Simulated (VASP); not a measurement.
# ICH3 in VASP: electric field gradients with PBEsol

Aim: the electric field gradients of ICH3 with PBEsol.

All numbers are computed with VASP 6.6.1; they aren't measurements. Logs are shortened: lines on timing, memory, paths and dates and some standing lists are left out, and cuts for length are marked.

### 1 The cell of the first run

The cell holds a cluster in a box, 5 atoms: a = 15.479 Å, b = 15.479 Å, c = 15.479 Å, α = 90.20°, β = 90.20°, γ = 90.20°.

### 2 Electric field gradients, PBEsol

INCAR reads:

```
ALGO = Normal ; EDIFF = 1E-8
ENCUT = 520 ; GGA = PS
ISIF = 2 ; ISMEAR = -1
LASPH = T ; LCHARG = F
LEFG = T ; LREAL = F
LWAVE = F ; NBANDS = 15
NELM = 60 ; PREC = Accurate
SIGMA = 0.02
```

KPOINTS reads:

```
k-points
0
Gamma
  2 2 2
```

POSCAR reads:

```
H3CI
1.0
   10.9648288961      6.3305469148      8.9048018020
  -10.9648288961      6.3305469148      8.9048018020
    0.0000000000    -12.6610938296      8.9048018020
I C H
1 1 3
Direct
    0.5542780000      0.5542780000      0.5542780000
    0.4737400000      0.4737400000      0.4737400000
    0.4340850000      0.5164580000      0.4340850000
    0.5164580000      0.4340850000      0.4340850000
    0.4340850000      0.4340850000      0.5164580000
```

Potentials or basis: VASP PAW PBE potentials, release 64 (I, C, H).

Launch:

```console
$ cat potpaw_PBE.64/I/POTCAR potpaw_PBE.64/C/POTCAR potpaw_PBE.64/H/POTCAR > POTCAR
$ mpirun -np 1 vasp_std > vasp.out
```

OUTCAR:

```text
EDIFF = 1E-8
   ENCUT = 520
   GGA = PS
   ISIF = 2
   ISMEAR = -1
   LASPH = T
   LREAL = F
   NELM = 60
   PREC = Accurate

 ion  position               nearest neighbor table
   1  0.554  0.554  0.554-   2 2.15
   2  0.474  0.474  0.474-   3 1.09   4 1.09   5 1.09   1 2.15
   3  0.434  0.516  0.434-   2 1.09
   4  0.516  0.434  0.434-   2 1.09
   5  0.434  0.434  0.516-   2 1.09

  LATTYP: Found a trigonal (rhomboedric) cell.
 ALAT       =    15.4789790391
 COS(alpha) =    -0.0035732791

  Lattice vectors:

 A1 = (  10.9648288961,   6.3305469148,   8.9048018020)
 A2 = ( -10.9648288961,   6.3305469148,   8.9048018020)
 A3 = (   0.0000000000, -12.6610938296,   8.9048018020)

Analysis of symmetry for initial positions (statically):
=====================================================================
 Subroutine PRICEL returns:
 Original cell was already a primitive cell.

 Routine SETGRP: Setting up the symmetry group for a
 trigonal (rhombohedral) supercell.

 Subroutine GETGRP returns: Found  6 space group operations
 (whereof  6 operations were pure point group operations)
 out of a pool of 12 trial point group operations.

The static configuration has the point symmetry C_3v.

Analysis of symmetry for dynamics (positions and initial velocities):
=====================================================================
 Subroutine PRICEL returns:
 Original cell was already a primitive cell.

 Routine SETGRP: Setting up the symmetry group for a
 trigonal (rhombohedral) supercell.

 Subroutine GETGRP returns: Found  6 space group operations
 (whereof  6 operations were pure point group operations)
 out of a pool of 12 trial point group operations.

The dynamic configuration has the point symmetry C_3v.

 Subroutine INISYM returns: Found  6 space group operations
 (whereof  6 operations are pure point group operations),
 and found     1 'primitive' translations

----------------------------------------------------------------------------------------

                                     Primitive cell

  volume of cell :    3708.6735

  direct lattice vectors                    reciprocal lattice vectors
    10.964828896  6.330546915  8.904801802     0.045600347  0.026327372  0.037432987
   -10.964828896  6.330546915  8.904801802    -0.045600347  0.026327372  0.037432987
     0.000000000-12.661093830  8.904801802     0.000000000 -0.052654745  0.037432987

  length of vectors
    15.478979039 15.478979039 15.478979039     0.064604572  0.064604572  0.064604572

  position of ions in fractional coordinates (direct lattice)
     0.554278000  0.554278000  0.554278000
     0.473740000  0.473740000  0.473740000
     0.434085000  0.516458000  0.434085000
     0.516458000  0.434085000  0.434085000
     0.434085000  0.434085000  0.516458000

  ion indices of the primitive-cell ions
   primitive index   ion index
                 1           1
                 2           2
                 3           3
                 4           4
                 5           5

----------------------------------------------------------------------------------------

 KPOINTS: k-points

Automatic generation of k-mesh.
 Grid dimensions read from file:
 generate k-points for:    2    2    2

 Generating k-lattice:

  Cartesian coordinates                     Fractional coordinates (reciprocal lattice)
     0.022800173  0.013163686  0.018716494     0.500000000  0.000000000 -0.000000000
    -0.022800173  0.013163686  0.018716494     0.000000000  0.500000000 -0.000000000
     0.000000000 -0.026327372  0.018716494    -0.000000000 -0.000000000  0.500000000

  Length of vectors
     0.032302286  0.032302286  0.032302286

  Shift w.r.t. Gamma in fractional coordinates (k-lattice)
     0.000000000  0.000000000  0.000000000

 Subroutine IBZKPT returns following result:
 ===========================================

 Found      4 irreducible k-points:

 Following reciprocal coordinates:
            Coordinates               Weight
  0.000000  0.000000  0.000000      1.000000
  0.500000  0.000000  0.000000      3.000000
  0.500000  0.500000  0.000000      3.000000
  0.500000  0.500000  0.500000      1.000000
   k-points           NKPTS =      4   k-points in BZ     NKDIM =      4   number of bands    NBANDS=     15
   number of dos      NEDOS =    301   number of ions     NIONS =      5
   total plane-waves  NPLWV = ******
   dimension x,y,z NGX =   120 NGY =  120 NGZ =  120
   dimension x,y,z NGXF=   240 NGYF=  240 NGZF=  240
   ions per type =               1   1   3
   NGX,Y,Z   is equivalent  to a cutoff of  12.89, 12.89, 12.89 a.u.
   NGXF,Y,Z  is equivalent  to a cutoff of  25.78, 25.78, 25.78 a.u.
 SYSTEM =  unknown system
   PREC   = accura    normal or accurate (medium, high low for compatibility)
   ISTART =      0    job   : 0-new  1-cont  2-samecut
   ICHARG =      2    charge: 1-file 2-atom 10-const
   ISPIN  =      1    spin polarized calculation?
   LNONCOLLINEAR =      F non collinear calculations
   LSORBIT =      F    spin-orbit coupling
   LASPH  =      T    aspherical Exc in radial PAW
   ENCUT  =  520.0 eV  38.22 Ry    6.18 a.u.  28.78 28.78 28.78*2*pi/ulx,y,z
   NELM   =     60;   NELMIN=  2; NELMDL= -5     # of ELM steps
   EDIFF  = 0.1E-07   stopping-criterion for ELM
   LREAL  =      F    real-space projection
   EDIFFG = 0.1E-06   stopping-criterion for IOM
   NSW    =      0    number of steps for IOM
   IBRION =     -1    ionic relax: 0-MD 1-quasi-New 2-CG
   NFREE  =      0    steps in history (QN), initial steepest desc. (CG)
   ISIF   =      2    stress and relaxation
   ISYM   =      2    0-nonsym 1-usesym 2-fastsym
   POTIM  = 0.5000    time-step for ionic-motion
   TEBEG  =    0.0;   TEEND  =   0.0 temperature during run
   PSTRESS=    0.0 pullay stress
   NELECT =      14.0000    total number of electrons
   NUPDOWN=      -1.0000    fix difference up-down
   EMIN   =  10.00;   EMAX   =-10.00  energy-range for DOS
   EFERMI =   0.00;   METHOD = LEGACY
   ISMEAR =    -1;   SIGMA  =   0.02  broadening in eV -4-tet -1-fermi 0-gaus
   EFERMI_NEDOS =   21; number of points for ismear=-14 and -15
   IALGO  =     38    algorithm
   IMIX   =      4    mixing-type and parameters
     AMIX     =   0.40;   BMIX     =  1.00
     AMIX_MAG =   1.60;   BMIX_MAG =  1.00
  volume/ion in A,a.u.               =     741.73      5005.47
  Fermi-wavevector in a.u.,A,eV,Ry     =   0.254905  0.481700  0.884058  0.064976
  Thomas-Fermi vector in A             =   1.076572
   LORBIT       =      0    0 simple, 1 ext, 2 COOP (PROOUT), +10 PAW based schemes
   GGA     = PS    functional components
   LHFCALC =     F    Hartree Fock is set to
   AEXX    =    0.0000 exact exchange contribution
   IVDW    =     0    specifies the selected vdW correction
   LEPSILON=     F    determine dielectric tensor
   LRPA    =     F    only Hartree local field effects (RPA)
 non-spin polarized calculation
  energy-cutoff  :      520.00
  volume of cell :     3708.67
 maximum number of plane-waves:     99951
 NGX is ok and might be reduce to   120
   NGX = 57   NGY = 57   NGZ = 57

 number of electron      14.0000001 magnetization

 Free energy of the ion-electron system (eV)
  ---------------------------------------------------
  ext. energy  EPLUGINS =         0.00000000
  ---------------------------------------------------
  free energy    TOTEN  =       -21.45725447 eV

  energy without entropy =      -21.45725447  energy(sigma->0) =      -21.45725447

 E-fermi :  -5.5315     XC(G=0):  -0.3392

 val. band max:       -6.0548006846   @ k =   0.5000   0.0000   0.0000
 cond. band min:      -1.7432722176   @ k =   0.5000   0.5000   0.5000
 fundamental gap:      4.3115284670
 Fermi energy:        -5.5315234205

 k-point     1 :       0.0000    0.0000    0.0000
  band No.  band energies     occupation
      1     -18.5505      2.00000
      2     -15.7962      2.00000
      3     -10.5324      2.00000
      4     -10.5324      2.00000
      5      -8.7769      2.00000
      6      -6.0548      2.00000
      7      -6.0548      2.00000
      8      -1.7430      0.00000
      9      -0.3928      0.00000
     10       0.3230      0.00000
     11       0.4479      0.00000
     12       0.4479      0.00000
     13       0.4900      0.00000
     14       0.6261      0.00000
     15       0.6261      0.00000

 k-point     2 :       0.5000    0.0000    0.0000
  band No.  band energies     occupation
      1     -18.5505      2.00000
      2     -15.7962      2.00000
      3     -10.5324      2.00000
      4     -10.5324      2.00000
      5      -8.7769      2.00000
      6      -6.0548      2.00000
      7      -6.0548      2.00000
      8      -1.7431      0.00000
      9      -0.3672      0.00000
     10       0.1611      0.00000
     11       0.4929      0.00000
     12       0.4952      0.00000
     13       0.5336      0.00000
     14       0.6767      0.00000
     15       0.7117      0.00000

 k-point     3 :       0.5000    0.5000    0.0000
  band No.  band energies     occupation
      1     -18.5505      2.00000
      2     -15.7962      2.00000
      3     -10.5324      2.00000
      4     -10.5324      2.00000
      5      -8.7769      2.00000
      6      -6.0548      2.00000
      7      -6.0548      2.00000
      8      -1.7432      0.00000
      9      -0.3453      0.00000
     10       0.2427      0.00000
     11       0.2601      0.00000
     12       0.3915      0.00000
     13       0.5393      0.00000
     14       0.6951      0.00000
     15       0.8125      0.00000

 k-point     4 :       0.5000    0.5000    0.5000
  band No.  band energies     occupation
      1     -18.5505      2.00000
      2     -15.7962      2.00000
      3     -10.5324      2.00000
      4     -10.5324      2.00000
      5      -8.7769      2.00000
      6      -6.0548      2.00000
      7      -6.0548      2.00000
      8      -1.7433      0.00000
      9      -0.3261      0.00000
     10       0.3132      0.00000
     11       0.3132      0.00000
     12       0.3411      0.00000
     13       0.5175      0.00000
     14       0.5175      0.00000
     15       0.5237      0.00000

------------------------ aborting loop because EDIFF is reached ----------------------------------------

  FORCE on cell =-STRESS in cart. coord.  units (eV):
  Direction    XX          YY          ZZ          XY          YZ          ZX
  --------------------------------------------------------------------------------------
  -------------------------------------------------------------------------------------
  Total        0.0704763      0.0704763     -0.5282169      0.0000000      0.0000000     -0.0000000
  in kB        0.0304463      0.0304463     -0.2281940      0.0000000      0.0000000     -0.0000000
  external PRESSURE =      -0.0557671 kB  Pullay stress =       0.0000000 kB

 VOLUME and BASIS-vectors are now :
 -----------------------------------------------------------------------------
  energy-cutoff  :      520.00
  volume of cell :     3708.67
      direct lattice vectors                 reciprocal lattice vectors
    10.964828896  6.330546915  8.904801802     0.045600347  0.026327372  0.037432987
   -10.964828896  6.330546915  8.904801802    -0.045600347  0.026327372  0.037432987
     0.000000000-12.661093830  8.904801802     0.000000000 -0.052654745  0.037432987

 POSITION                                       TOTAL-FORCE (eV/Angst)
 -----------------------------------------------------------------------------------
      0.00000      0.00000     14.80721         0.000000      0.000000     -0.232761
      0.00000      0.00000     12.65568         0.000000      0.000000      0.293607
     -0.90321      0.52147     12.32984        -0.065960      0.038082     -0.020282
      0.90321      0.52147     12.32984         0.065960      0.038082     -0.020282
      0.00000     -1.04293     12.32984         0.000000     -0.076164     -0.020282
 -----------------------------------------------------------------------------------
    total drift:                               -0.000000     -0.000000     -0.000299

  FREE ENERGIE OF THE ION-ELECTRON SYSTEM (eV)
  ---------------------------------------------------
  free  energy   TOTEN  =       -21.4572544720 eV

  energy  without entropy=      -21.4572544720  energy(sigma->0) =      -21.45725447

 Electric field gradients (V/A^2)
---------------------------------------------------------------------
 ion       V_xx      V_yy      V_zz      V_xy      V_xz      V_yz
---------------------------------------------------------------------
   1    -567.296  -567.296  1134.593     0.000    -0.000     0.000
   2     -20.095   -20.095    40.189     0.000    -0.000    -0.000
   3      14.844    -4.663   -10.181   -16.893    10.237    -5.910
   4      14.844    -4.663   -10.181    16.893   -10.237    -5.910
   5     -14.416    24.597   -10.181     0.000     0.000    11.821
---------------------------------------------------------------------

 Electric field gradients after diagonalization (V/A^2)
 (convention: |V_zz| > |V_xx| > |V_yy|)
----------------------------------------------------------------------
 ion       V_xx      V_yy      V_zz     asymmetry (V_yy - V_xx)/ V_zz
----------------------------------------------------------------------
   1    -567.296  -567.296  1134.593       0.000
   2     -20.095   -20.095    40.189       0.000
   3     -14.416   -13.818    28.234       0.021
   4     -14.416   -13.818    28.234       0.021
   5     -14.416   -13.818    28.234       0.021
----------------------------------------------------------------------

           NMR quadrupolar parameters

 Cq : quadrupolar parameter    Cq=e*Q*V_zz/h
 eta: asymmetry parameters     (V_yy - V_xx)/ V_zz
 Q  : nuclear electric quadrupole moment in mb (millibarn)
----------------------------------------------------------------------
 ion       Cq(MHz)       eta       Q (mb)
----------------------------------------------------------------------
   1       2.743       0.000       1.000
   2       0.097       0.000       1.000
   3       0.068       0.021       1.000
   4       0.068       0.021       1.000
   5       0.068       0.021       1.000
----------------------------------------------------------------------
```

It took 23 min on 1 thread of Intel Xeon Platinum 8259CL at 2.50GHz (Skylake/Cascade Lake), shared host; peak memory 2.7 GiB.

Results:

```
Free energy                             : -21.4573 eV
Largest force                           : 0.294 eV/Å
Gap between the frontier levels         : 4.31 eV
Largest electric field gradient by atom : I +1134.6; C +40.2; H +28.2 V/Å²
```

Forces on the atoms (eV/Å):
```
I    0.000  0.000 -0.233
C    0.000  0.000  0.294
H   -0.066  0.038 -0.020
H    0.066  0.038 -0.020
H    0.000 -0.076 -0.020
```

Levels at points of the mesh, in eV from the valence-band top:
```csv
k point,band 3,band 4,band 5,band 6,band 7,band 8,band 9,band 10,band 11,band 12
"(0.00, 0.00, 0.00)",-4.48,-4.48,-2.72,0.00,0.00,4.31,5.66,6.38,6.50,6.50
"(0.50, 0.00, 0.00)",-4.48,-4.48,-2.72,0.00,0.00,4.31,5.69,6.22,6.55,6.55
"(0.50, 0.50, 0.00)",-4.48,-4.48,-2.72,0.00,0.00,4.31,5.71,6.30,6.31,6.45
"(0.50, 0.50, 0.50)",-4.48,-4.48,-2.72,0.00,0.00,4.31,5.73,6.37,6.37,6.40
```

Electric field gradients, principal values (V/Å²):
```
atom     least    middle  greatest (by size)
 1 I  -567.296  -567.296            1134.593
 2 C   -20.095   -20.095              40.189
 3 H   -13.818   -14.416              28.234
 4 H   -13.818   -14.416              28.234
 5 H   -13.818   -14.416              28.234
```

Caveat: without QUAD_EFG the Cq values of the log hold for a quadrupole moment of 1 mb, not for the nuclei; the PAW data sets were made with another functional, which shifts forces and pressure a little; spin-orbit coupling is left out, which moves the levels of the heavy elements.
